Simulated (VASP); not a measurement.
# Tl6IBr: Br into a neighbouring Tl vacancy, part 3 of 4

Aim: the barrier for one hop in Tl6IBr: Br into a neighbouring Tl vacancy. The cell takes the structure of Tl3Br from the Materials Project database, with elements swapped. The cell is invented: it takes the structure of a Materials Project entry for Tl3Br (space group 139 there), with some of its atoms replaced by other elements, volume scaled by an estimate. It may not be a known or stable phase.

VASP 6.6.1, plane waves and PAW; the level of theory is named at each step.

So far. Step 3 (Relax the start): The run ended after 25 ionic steps, 1.140 eV below its first step, once the forces on the free atoms met EDIFFG = -0.05. Step 3 (Relax the start): Br moved by 0.90 Å, so this state is no longer the site that was set up, and the path will join the minima actually found.

## Step 4: Relax the end

Level of this step: PBE; plane waves and PAW (Tl, Br, I) (VASP).

The end state is relaxed in the same way, so that both ends share their errors.

INCAR reads:

```
SYSTEM = Tl10I2Br3
PREC = Normal
ENCUT = 280
EDIFF = 1E-05
NELM = 120
ISMEAR = 1
SIGMA = 0.15
LREAL = Auto
ALGO = Fast
GGA = PE
NBANDS = 47
LORBIT = 11
LWAVE = .FALSE.
LCHARG = .FALSE.
NCORE = 3
IBRION = 2
NSW = 60
ISIF = 2
EDIFFG = -0.05
POTIM = 0.4
MAXMIX = 40
ISYM = 0
```

POSCAR reads:

```
Tl10I2Br3
1.0
    4.8479958549      4.8479958549      0.0000000000
   -4.8479958549      4.8479958549      0.0000000000
    0.0000000000      0.0000000000     11.7252051798
Tl Br I
10 3 2
Direct
    0.7502703576      0.2498764504      0.7446277806
    0.2530629462      0.2506134883      0.2550559036
    0.7498214150      0.7531969551      0.2536533042
    0.2496026672      0.2459757638      0.7470512075
    0.7473828106      0.7474655807      0.7449559492
    0.2506742861      0.7504510917      0.2528332791
    0.7481274973      0.2526958719      0.2537124765
    0.5020524463      0.0010808877     -0.0028123813
    0.0030508176      0.5020013607     -0.0005074996
    0.4998791856      0.5032241331      0.5004323106
    0.2511358660     -0.2525600244      0.7429637984
    0.4988534666     -0.0006926932      0.5013224908
   -0.0029645578      0.4962366262      0.4979613780
    0.0032251555     -0.0004208420     -0.0010920804
    0.5009169248      0.5009212515      0.0007989700
```

KPOINTS reads:

```
Automatic mesh
0
Monkhorst-Pack
3 3 2
0 0 0
```

Potentials, in the order of the species: Tl, Br and I (PBE family, release 64).

Launch:

```sh
> mpirun -np 3 vasp_std
```

Log:

```text
[... set-up lines as in an earlier step ...]
 entering main loop
       N       E                     dE             d eps       ncg     rms          rms(c)
DAV:   1     0.408989696694E+03    0.40899E+03   -0.12373E+04   846   0.622E+02
DAV:   2     0.305006850633E+02   -0.37849E+03   -0.35678E+03  1085   0.150E+02
DAV:   3    -0.352553036791E+02   -0.65756E+02   -0.64394E+02  1168   0.708E+01
DAV:   4    -0.371251534004E+02   -0.18698E+01   -0.18554E+01  1060   0.142E+01
DAV:   5    -0.372000167985E+02   -0.74863E-01   -0.74845E-01  1240   0.269E+00    0.591E+00
RMM:   6    -0.359659954617E+02    0.12340E+01   -0.15601E+00   846   0.273E+00    0.313E+00
RMM:   7    -0.358164035312E+02    0.14959E+00   -0.14730E+00   846   0.237E+00    0.161E+00
RMM:   8    -0.358464700690E+02   -0.30067E-01   -0.43364E-01   846   0.164E+00    0.845E-01
RMM:   9    -0.357997296301E+02    0.46740E-01   -0.91958E-02   870   0.779E-01    0.326E-01
RMM:  10    -0.358027103015E+02   -0.29807E-02   -0.47773E-02  1033   0.403E-01    0.160E-01
RMM:  11    -0.358032570843E+02   -0.54678E-03   -0.35464E-03   878   0.170E-01    0.871E-02
RMM:  12    -0.358034389190E+02   -0.18183E-03   -0.10532E-03  1031   0.825E-02    0.821E-02
RMM:  13    -0.358033844910E+02    0.54428E-04   -0.19080E-04   824   0.369E-02    0.458E-02
RMM:  14    -0.358033458151E+02    0.38676E-04   -0.21233E-04   754   0.322E-02    0.127E-02
RMM:  15    -0.358033516594E+02   -0.58443E-05   -0.85135E-05   758   0.190E-02
   1 F= -.35803352E+02 E0= -.35806966E+02  d E =-.358034E+02
 curvature:   0.00 expect dE= 0.000E+00 dE for cont linesearch  0.000E+00
 trial: gam= 0.00000 g(F)=  0.302E-01 g(S)=  0.000E+00 ort = 0.000E+00 (trialstep = 0.100E+01)
 search vector abs. value=  0.302E-01
 bond charge predicted
       N       E                     dE             d eps       ncg     rms          rms(c)
DAV:   1    -0.358280225152E+02   -0.24677E-01   -0.92225E-01   972   0.278E+00    0.339E-01
RMM:   2    -0.358323862669E+02   -0.43638E-02   -0.46118E-02   867   0.750E-01    0.159E-01
RMM:   3    -0.358328717799E+02   -0.48551E-03   -0.10138E-02   997   0.371E-01    0.120E-01
RMM:   4    -0.358330225180E+02   -0.15074E-03   -0.23005E-03  1004   0.144E-01    0.120E-01
RMM:   5    -0.358329802496E+02    0.42268E-04   -0.22250E-04   806   0.404E-02    0.918E-02
RMM:   6    -0.358329354019E+02    0.44848E-04   -0.52627E-05   699   0.205E-02    0.727E-02
RMM:   7    -0.358329238079E+02    0.11594E-04   -0.42256E-04   957   0.478E-02    0.265E-02
RMM:   8    -0.358329228898E+02    0.91804E-06   -0.15018E-05   543   0.147E-02
   2 F= -.35832923E+02 E0= -.35836432E+02  d E =-.295712E-01
[... from here on, the cycles between the ionic steps are left out ...]
   3 F= -.35912362E+02 E0= -.35915446E+02  d E =-.109010E+00
   4 F= -.36028763E+02 E0= -.36030997E+02  d E =-.225411E+00
   5 F= -.36077386E+02 E0= -.36079825E+02  d E =-.274035E+00
   6 F= -.36090474E+02 E0= -.36092568E+02  d E =-.287123E+00
   7 F= -.36105144E+02 E0= -.36107399E+02  d E =-.146696E-01
   8 F= -.36128383E+02 E0= -.36130999E+02  d E =-.379086E-01
   9 F= -.36129436E+02 E0= -.36132143E+02  d E =-.389618E-01
  10 F= -.36142863E+02 E0= -.36145656E+02  d E =-.134268E-01
  11 F= -.36167070E+02 E0= -.36170186E+02  d E =-.376334E-01
  12 F= -.36127052E+02 E0= -.36129966E+02  d E =0.238446E-02
  13 F= -.36168925E+02 E0= -.36172162E+02  d E =-.394890E-01
  14 F= -.36182137E+02 E0= -.36185411E+02  d E =-.132119E-01
  15 F= -.36188811E+02 E0= -.36192143E+02  d E =-.198853E-01
  16 F= -.36188874E+02 E0= -.36192215E+02  d E =-.199484E-01
 curvature: -15.52 expect dE=-0.171E-01 dE for cont linesearch -0.476E-04
 trial: gam= 0.43084 g(F)=  0.110E-02 g(S)=  0.000E+00 ort =-0.110E-03 (trialstep = 0.933E+01)
 search vector abs. value=  0.174E-02
 bond charge predicted
       N       E                     dE             d eps       ncg     rms          rms(c)
DAV:   1    -0.361854762475E+02    0.33934E-02   -0.15459E+00   846   0.378E+00    0.469E-01
RMM:   2    -0.361953551586E+02   -0.98789E-02   -0.10711E-01   848   0.115E+00    0.292E-01
RMM:   3    -0.361988306138E+02   -0.34755E-02   -0.35988E-02  1071   0.609E-01    0.341E-01
RMM:   4    -0.361968174837E+02    0.20131E-02   -0.49581E-03   873   0.214E-01    0.143E-01
RMM:   5    -0.361966571742E+02    0.16031E-03   -0.11598E-03   861   0.111E-01    0.783E-02
RMM:   6    -0.361967421972E+02   -0.85023E-04   -0.11957E-03   861   0.105E-01    0.638E-02
RMM:   7    -0.361967951431E+02   -0.52946E-04   -0.40675E-04  1088   0.620E-02    0.722E-02
RMM:   8    -0.361966981649E+02    0.96978E-04   -0.98891E-05   804   0.262E-02    0.521E-02
RMM:   9    -0.361967040251E+02   -0.58602E-05   -0.11615E-05   543   0.127E-02
  17 F= -.36196704E+02 E0= -.36200061E+02  d E =-.783031E-02
 trial-energy change:   -0.007830  1 .order   -0.007603   -0.009860   -0.005345
 step:  16.5197(harm= 20.3706)  dis= 0.03738  next Energy=   -36.198869 (dE=-0.100E-01)
 reached required accuracy - stopping structural energy minimisation
```

Elapsed: 3 min, on 3 MPI ranks of AMD EPYC 7R43, shared host; peak memory 0.37 GiB.

From OUTCAR (step 4):

```text
 Found      9 irreducible k-points:

   NELECT =      65.0000    total number of electrons

 E-fermi :   3.1443

 k-point     1 :       0.0000    0.0000    0.2500
  band No.  band energies     occupation
    ...
     30       0.6819      2.00000
     31       1.8896      2.00000
     32       1.9071      2.00000
     33       2.7682      2.00224
     34       2.9292      2.06093
     35       3.5867     -0.00025
     36       3.5966     -0.00017
     37       3.7052     -0.00000
     38       4.2148     -0.00000
     39       4.5139     -0.00000
    ...

 k-point     2 :       0.3333    0.0000    0.2500
  band No.  band energies     occupation
    ...
     29       0.6184      2.00000
     30       0.6676      2.00000
     31       2.0412      2.00000
     32       2.2564      2.00000
     33       2.8084      2.00686
     34       3.3393     -0.06933
     35       3.7256     -0.00000
     36       3.9308     -0.00000
     37       4.3003     -0.00000
     38       4.3843     -0.00000
    ...

  Total       -2.4788838     -2.2590411     -0.7933771     -0.0460768      0.1394563     -0.4250403
  in kB       -7.2059595     -6.5668906     -2.3062974     -0.1339423      0.4053906     -1.2355654
  external PRESSURE =      -5.3597159 kB  Pullay stress =       0.0000000 kB

 POSITION                                       TOTAL-FORCE (eV/Angst)
 -----------------------------------------------------------------------------------
      2.30021      4.84888      8.78349        -0.035792      0.003940     -0.007533
      0.00658      2.47137      3.28416         0.012317      0.012646     -0.015362
     -0.02092      7.23398      3.27946        -0.000375     -0.012116     -0.014935
      0.09324      2.20414      8.44774         0.012240     -0.013410      0.032119
      0.00554      7.41997      8.45634         0.015043      0.011153      0.030217
     -2.43455      4.83896      2.70942        -0.006814      0.002205     -0.024197
      2.47970      4.87425      3.18139         0.010116     -0.007718      0.045961
     -2.45209      7.07951     11.56359         0.010867     -0.004051     -0.020640
     -2.45251      2.66649     11.50684         0.016389      0.013137     -0.013785
     -0.17082      4.84488      6.01806        -0.006975     -0.005644     -0.006835
     -2.38112      4.82293      8.71508        -0.007349     -0.000672      0.016172
      2.52812      2.74538      5.77807        -0.006748     -0.020200     -0.011153
      2.52539      6.95123      5.76718        -0.006469      0.019589     -0.014792
      4.61142      4.86991      0.10048         0.027431     -0.000112      0.009073
      0.23415      4.87306      0.24170        -0.033882      0.001252     -0.004311
 -----------------------------------------------------------------------------------
    total drift:                               -0.005057      0.004727     -0.001888

  FREE ENERGIE OF THE ION-ELECTRON SYSTEM (eV)
  ---------------------------------------------------
  free  energy   TOTEN  =       -36.1967040251 eV

  energy  without entropy=      -36.2067752015  energy(sigma->0) =      -36.20006108

 total charge
# of ion       s       p       d       tot
------------------------------------------
    1        1.669   0.519   0.035   2.224
    2        1.687   0.469   0.040   2.196
    3        1.687   0.469   0.040   2.196
    4        1.708   0.372   0.039   2.118
    5        1.708   0.372   0.038   2.118
    6        1.672   0.521   0.038   2.232
    7        1.693   0.455   0.049   2.196
    8        1.720   0.394   0.048   2.163
    9        1.723   0.385   0.049   2.157
   10        1.708   0.391   0.044   2.144
   11        1.613   3.210   0.006   4.829
   12        1.616   3.198   0.007   4.821
   13        1.615   3.199   0.007   4.821
   14        1.518   2.750   0.013   4.281
   15        1.518   2.754   0.013   4.285
--------------------------------------------------
tot         24.855  19.460   0.466  44.781

[... 6 parts as in an earlier step ...]

[... 6 further parts left out ...]
```

CONTCAR:

```
Tl10I2Br3
   1.00000000000000
     4.8479958548999997    4.8479958548999997    0.0000000000000000
    -4.8479958548999997    4.8479958548999997    0.0000000000000000
     0.0000000000000000    0.0000000000000000   11.7252051797999997
  Tl              Br              I
    10     3     2
Direct
     0.7373241249571262    0.2628576440721392    0.7491118720315181
     0.2555647431437366    0.2542070486810973    0.2800943169616281
     0.7439226167010883    0.7482368657020875    0.2796931774963566
     0.2369412669444415    0.2177090838753198    0.7204769834298805
     0.7658331247798373    0.7646899327803784    0.7212103480862471
     0.2479801121659238    0.7501568385665246    0.2310761410852550
     0.7584525326585093    0.2469624567842613    0.2713291033230960
     0.4772514205109030    0.9830458006223847    0.9862163024240103
     0.0220688218846950    0.5279496205011392    0.9813767962188166
     0.4820605949545421    0.5172966724639656    0.5132580812889312
     0.2518366792066438    0.7429920040485064    0.7432775432160893
     0.5438845645750374    0.0224063730128318    0.4927909200739655
     0.9773759361303460    0.4564607707464813    0.4918618160373731
     0.9778606190458268    0.0266599345434688    0.0085698089961193
     0.5267341269413482    0.4784348550994219    0.0206136765307130
```

The steps of the relaxation:

```
step  energy less that of the first step (eV)  largest force (eV/Å)
   1                                   0.0000                0.4143
   2                                  -0.0296                0.3932
   3                                  -0.1090                0.3277
   4                                  -0.2254                0.2086
   5                                  -0.2740                0.1722
   6                                  -0.2871                0.1254
   7                                  -0.3018                0.0965
   8                                  -0.3250                0.1149
   9                                  -0.3261                0.1448
  10                                  -0.3395                0.1265
  11                                  -0.3637                0.1122
  12                                  -0.3237                0.2280
  13                                  -0.3656                0.1015
  14                                  -0.3788                0.0776
  15                                  -0.3855                0.0587
  16                                  -0.3855                0.0609
  17                                  -0.3934                0.0477
```

The atoms that moved most (Å):

```
atom      dx      dy      dz  length
 Tl4   0.076  -0.198  -0.312   0.377
Br12   0.106   0.330  -0.100   0.361
 I15   0.234   0.016   0.232   0.330
 Tl5   0.006   0.173  -0.278   0.328
Br13   0.098  -0.288  -0.072   0.312
 Tl3  -0.005  -0.053   0.305   0.310
 Tl9  -0.034   0.218  -0.212   0.306
 Tl2  -0.005   0.030   0.294   0.295
```

Final coordinates:

```
Tl Br I
1.0
     4.84800    4.84800    0.00000
    -4.84800    4.84800    0.00000
     0.00000    0.00000   11.72521
Tl Br I
10 3 2
Direct
  0.73732 0.26286 0.74911
  0.25556 0.25421 0.28009
  0.74392 0.74824 0.27969
  0.23694 0.21771 0.72048
  0.76583 0.76469 0.72121
  0.24798 0.75016 0.23108
  0.75845 0.24696 0.27133
  0.47725 0.98305 0.98622
  0.02207 0.52795 0.98138
  0.48206 0.51730 0.51326
  0.25184 0.74299 0.74328
  0.54388 0.02241 0.49279
  0.97738 0.45646 0.49186
  0.97786 0.02666 0.00857
  0.52673 0.47843 0.02061
```

Numbers from this step:

* electronic cycles: 169
* free energy (TOTEN): -36.20 eV
* energy at zero smearing: -36.20 eV
* Fermi energy: 3.144 eV

The run ended after 17 ionic steps, 0.393 eV below its first step, once the forces on the free atoms met EDIFFG = -0.05.

(Part 3 of 4 ends here.)

[Lines on the potential files, build, host, timing and source positions are cut from VASP's logs without a mark.]

[Logs are printed without paths, hosts, clocks, repeated set-up lines and the standing remarks that a program may print on its own settings, such as how far it seeks lower states.]

[Hosts, paths, dates, database ids (printed as entryN), source tags and the programs' standing remarks are cut or masked in the printed files.]

[Runs that stopped without an error message from VASP are left out.]
